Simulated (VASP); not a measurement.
# Li2Ca (Fd-3m) in VASP: notebook, part 3 of 3

VASP 6.6.1. Earlier steps stand in the parts before.

## 6. Single point, r2SCAN

This run uses another cell than the first one, of 30.68 Å³/atom.

Input file POSCAR:

```
Li2Ca
1.0
    0.0000000000      4.5148455777      4.5148455777
    4.5148455777      0.0000000000      4.5148455777
    4.5148455777      4.5148455777      0.0000000000
Li Ca
4 2
Direct
    0.6250000000      0.6250000000      0.6250000000
    0.1250000000      0.6250000000      0.6250000000
    0.6250000000      0.6250000000      0.1250000000
    0.6250000000      0.1250000000      0.6250000000
    0.0000000000      0.0000000000      0.0000000000
    0.2500000000      0.2500000000      0.2500000000
```

Input file INCAR.step1:

```
SYSTEM = Li2Ca
PREC = Accurate
ENCUT = 520
ISMEAR = 1
SIGMA = 0.1
LREAL = .FALSE.
LASPH = .TRUE.
NELM = 100
NBANDS = 25
GGA = PE
ALGO = Normal
EDIFF = 1E-4
LWAVE = .TRUE.
LCHARG = .FALSE.
```

Input file INCAR.step2:

```
SYSTEM = Li2Ca
PREC = Accurate
ENCUT = 520
EDIFF = 1E-6
ISMEAR = 1
SIGMA = 0.1
LREAL = .FALSE.
LASPH = .TRUE.
NELM = 100
ALGO = Normal
ISIF = 2
LWAVE = .FALSE.
LCHARG = .FALSE.
METAGGA = R2SCAN
LMIXTAU = .TRUE.
NBANDS = 25
ISTART = 1
```

Input file KPOINTS:

```
regular mesh
0
G
  5 5 5
  0 0 0
```

Potentials or basis: VASP PAW PBE potentials, release 64 (Li_sv, Ca_sv).

Run with:

```console
$ cat potpaw_PBE.64/Li_sv/POTCAR potpaw_PBE.64/Ca_sv/POTCAR > POTCAR
$ cp INCAR.step1 INCAR
$ mpirun -np 1 vasp_std > vasp.out
$ cp INCAR.step2 INCAR
$ mpirun -np 1 vasp_std > vasp.out
```

OUTCAR:

```text
SYSTEM = Li2Ca
   PREC = Accurate
   ENCUT = 520
   EDIFF = 1E-6
   ISMEAR = 1
   LREAL = .FALSE.
   LASPH = .TRUE.
   NELM = 100
   ISIF = 2
   METAGGA = R2SCAN
   ISTART = 1

 ion  position               nearest neighbor table
   1  0.625  0.625  0.625-
   2  0.125  0.625  0.625-
   3  0.625  0.625  0.125-
   4  0.625  0.125  0.625-
   5  0.000  0.000  0.000-
   6  0.250  0.250  0.250-

  LATTYP: Found a face centered cubic cell.
 ALAT       =     9.0296911554

  Lattice vectors:

 A1 = (   0.0000000000,   4.5148455777,   4.5148455777)
 A2 = (   4.5148455777,   0.0000000000,   4.5148455777)
 A3 = (   4.5148455777,   4.5148455777,   0.0000000000)

Analysis of symmetry for initial positions (statically):
=====================================================================
 Subroutine PRICEL returns:
 Original cell was already a primitive cell.

 Routine SETGRP: Setting up the symmetry group for a
 face centered cubic supercell.

 Subroutine GETGRP returns: Found 48 space group operations
 (whereof 24 operations were pure point group operations)
 out of a pool of 48 trial point group operations.

The static configuration has the point symmetry T_d .
 The point group associated with its full space group is O_h .

Analysis of symmetry for dynamics (positions and initial velocities):
=====================================================================
 Subroutine PRICEL returns:
 Original cell was already a primitive cell.

 Routine SETGRP: Setting up the symmetry group for a
 face centered cubic supercell.

 Subroutine GETGRP returns: Found 48 space group operations
 (whereof 24 operations were pure point group operations)
 out of a pool of 48 trial point group operations.

The dynamic configuration has the point symmetry T_d .
[... 110 lines left out ...]
   IALGO  =     38    algorithm
   IMIX   =      4    mixing-type and parameters
     AMIX     =   0.40;   BMIX     =  1.00
     AMIX_MAG =   1.60;   BMIX_MAG =  1.00
  volume/ion in A,a.u.               =      30.68       207.02
  Fermi-wavevector in a.u.,A,eV,Ry     =   0.913703  1.726649 11.358878  0.834854
  Thomas-Fermi vector in A             =   2.038246
   LORBIT       =      0    0 simple, 1 ext, 2 COOP (PROOUT), +10 PAW based schemes
   METAGGA = R2SCAN    functional components
   LHFCALC =     F    Hartree Fock is set to
   AEXX    =    0.0000 exact exchange contribution
   IVDW    =     0    specifies the selected vdW correction
   LEPSILON=     F    determine dielectric tensor
   LRPA    =     F    only Hartree local field effects (RPA)
 non-spin polarized calculation
 Methfessel and Paxton  Order N= 1 SIGMA  =   0.10
  energy-cutoff  :      520.00
  volume of cell :      184.06
 maximum number of plane-waves:      4968
   NGX = 23   NGY = 23   NGZ = 23

 number of electron      32.0000012 magnetization

 Free energy of the ion-electron system (eV)
  ---------------------------------------------------
  ext. energy  EPLUGINS =         0.00000000
  ---------------------------------------------------
  free energy    TOTEN  =       -23.65306496 eV

  energy without entropy =      -23.64432185  energy(sigma->0) =      -23.65015059

 E-fermi :   0.9521     XC(G=0):  -7.5333

 val. band max:        0.9420009377   @ k =   0.2000   0.2000   0.0000
 cond. band min:       0.9524958864   @ k =  -0.4000   0.2000   0.0000
 fundamental gap:      0.0104949487
 Fermi energy:         0.9521063028

 k-point     1 :       0.0000    0.0000    0.0000
  band No.  band energies     occupation
      1     -47.2760      2.00000
      2     -47.2686      2.00000
      3     -47.2686      2.00000
      4     -47.2686      2.00000
      5     -43.0757      2.00000
      6     -43.0665      2.00000
[... 269 lines left out ...]
     24       4.0639      0.00000
     25       4.1052      0.00000

------------------------ aborting loop because EDIFF is reached ----------------------------------------

  FORCE on cell =-STRESS in cart. coord.  units (eV):
  Direction    XX          YY          ZZ          XY          YZ          ZX
  --------------------------------------------------------------------------------------
  -------------------------------------------------------------------------------------
  Total       -1.3200508     -1.3200508     -1.3200508      0.0000000      0.0000000     -0.0000000
  in kB      -11.4905953    -11.4905953    -11.4905953      0.0000000      0.0000000     -0.0000000
  external PRESSURE =     -11.4905953 kB  Pullay stress =       0.0000000 kB

 VOLUME and BASIS-vectors are now :
 -----------------------------------------------------------------------------
  energy-cutoff  :      520.00
  volume of cell :      184.06
      direct lattice vectors                 reciprocal lattice vectors
     0.000000000  4.514845578  4.514845578    -0.110745759  0.110745759  0.110745759
     4.514845578  0.000000000  4.514845578     0.110745759 -0.110745759  0.110745759
     4.514845578  4.514845578  0.000000000     0.110745759  0.110745759 -0.110745759

 POSITION                                       TOTAL-FORCE (eV/Angst)
 -----------------------------------------------------------------------------------
      5.64356      5.64356      5.64356        -0.000000      0.000000     -0.000000
      5.64356      3.38613      3.38613        -0.000000      0.000000     -0.000000
      3.38613      3.38613      5.64356        -0.000000      0.000000     -0.000000
      3.38613      5.64356      3.38613        -0.000000      0.000000     -0.000000
      0.00000      0.00000      0.00000         0.000000      0.000000      0.000000
      2.25742      2.25742      2.25742        -0.000000     -0.000000     -0.000000
 -----------------------------------------------------------------------------------
    total drift:                                0.000000      0.000000      0.000000

  FREE ENERGIE OF THE ION-ELECTRON SYSTEM (eV)
  ---------------------------------------------------
  free  energy   TOTEN  =       -23.6530649646 eV

  energy  without entropy=      -23.6443218472  energy(sigma->0) =      -23.65015059
```

OUTCAR.step1:

```text
SYSTEM = Li2Ca
   PREC = Accurate
   ENCUT = 520
   ISMEAR = 1
   LREAL = .FALSE.
   LASPH = .TRUE.
[... 501 lines left out ...]
      3.38613      5.64356      3.38613        -0.000000      0.000000      0.000000
      0.00000      0.00000      0.00000        -0.000000     -0.000000     -0.000000
      2.25742      2.25742      2.25742         0.000000      0.000000      0.000000
 -----------------------------------------------------------------------------------
    total drift:                                0.000000      0.000000      0.000000

  FREE ENERGIE OF THE ION-ELECTRON SYSTEM (eV)
  ---------------------------------------------------
  free  energy   TOTEN  =       -11.4829075780 eV

  energy  without entropy=      -11.4745902154  energy(sigma->0) =      -11.48013512
```

OSZICAR.step1:

```text
N       E                     dE             d eps       ncg     rms          rms(c)
DAV:   1     0.252061243899E+03    0.25206E+03   -0.14212E+04   500   0.120E+03
DAV:   2     0.165906708018E+02   -0.23547E+03   -0.22779E+03   501   0.348E+02
DAV:   3    -0.737611813117E+01   -0.23967E+02   -0.23274E+02   973   0.692E+01
DAV:   4    -0.111161627998E+02   -0.37400E+01   -0.37216E+01   839   0.340E+01
DAV:   5    -0.116342084774E+02   -0.51805E+00   -0.51799E+00   904   0.876E+00    0.379E+00
DAV:   6    -0.115276856152E+02    0.10652E+00   -0.14661E-01   704   0.217E+00    0.218E+00
DAV:   7    -0.114809992572E+02    0.46686E-01   -0.18660E-01   720   0.168E+00    0.140E-01
DAV:   8    -0.114827015841E+02   -0.17023E-02   -0.27911E-02   839   0.615E-01    0.900E-02
DAV:   9    -0.114828079291E+02   -0.10634E-03   -0.79076E-04   672   0.113E-01    0.626E-02
DAV:  10    -0.114829178517E+02   -0.10992E-03   -0.24906E-04   576   0.103E-01    0.251E-02
DAV:  11    -0.114829075780E+02    0.10274E-04   -0.29099E-05   488   0.351E-02
   1 F= -.11482908E+02 E0= -.11480135E+02  d E =-.831736E-02
```

It took 3.8 min on 1 thread of Intel Xeon Platinum 8488C (Sapphire Rapids), shared host; peak memory 0.37 GiB.

What came out:

| Item | Value |
| --- | --- |
| Free energy | -23.6531 eV |
| Band gap on the k mesh | zero (bands 16 and 17 overlap by 0.59 eV) |

Caveat: the cutoff is under 1.25 times the usual one of these potentials, so pressure, stress and relaxed cells hold a basis-set (Pulay) error; the PAW data sets were made with another functional, which shifts forces and pressure a little.

## 7. Summary

```csv
cell,gap on the mesh (eV)
"a = 6.220 Å, angles 60.0°, 6 atoms",none
"a = 6.262 Å, angles 60.0°, 6 atoms",none
"a = 6.304 Å, angles 60.0°, 6 atoms",none
"a = 6.345 Å, angles 60.0°, 6 atoms",none
"a = 6.385 Å, angles 60.0°, 6 atoms",none
```

Alike in all rows: task single point; level r2SCAN; potentials or basis VASP PAW PBE potentials, release 64 (Li_sv, Ca_sv); no spin polarisation; k mesh 5 × 5 × 5; cutoff (eV) 520; smearing methfessel-paxton 0.1 eV.

Caveats: the cutoff is under 1.25 times the usual one of these potentials, so pressure, stress and relaxed cells hold a basis-set (Pulay) error; the PAW data sets were made with another functional, which shifts forces and pressure a little.

Total energies depend on the potentials used, so only differences within one code and one set of settings carry meaning.
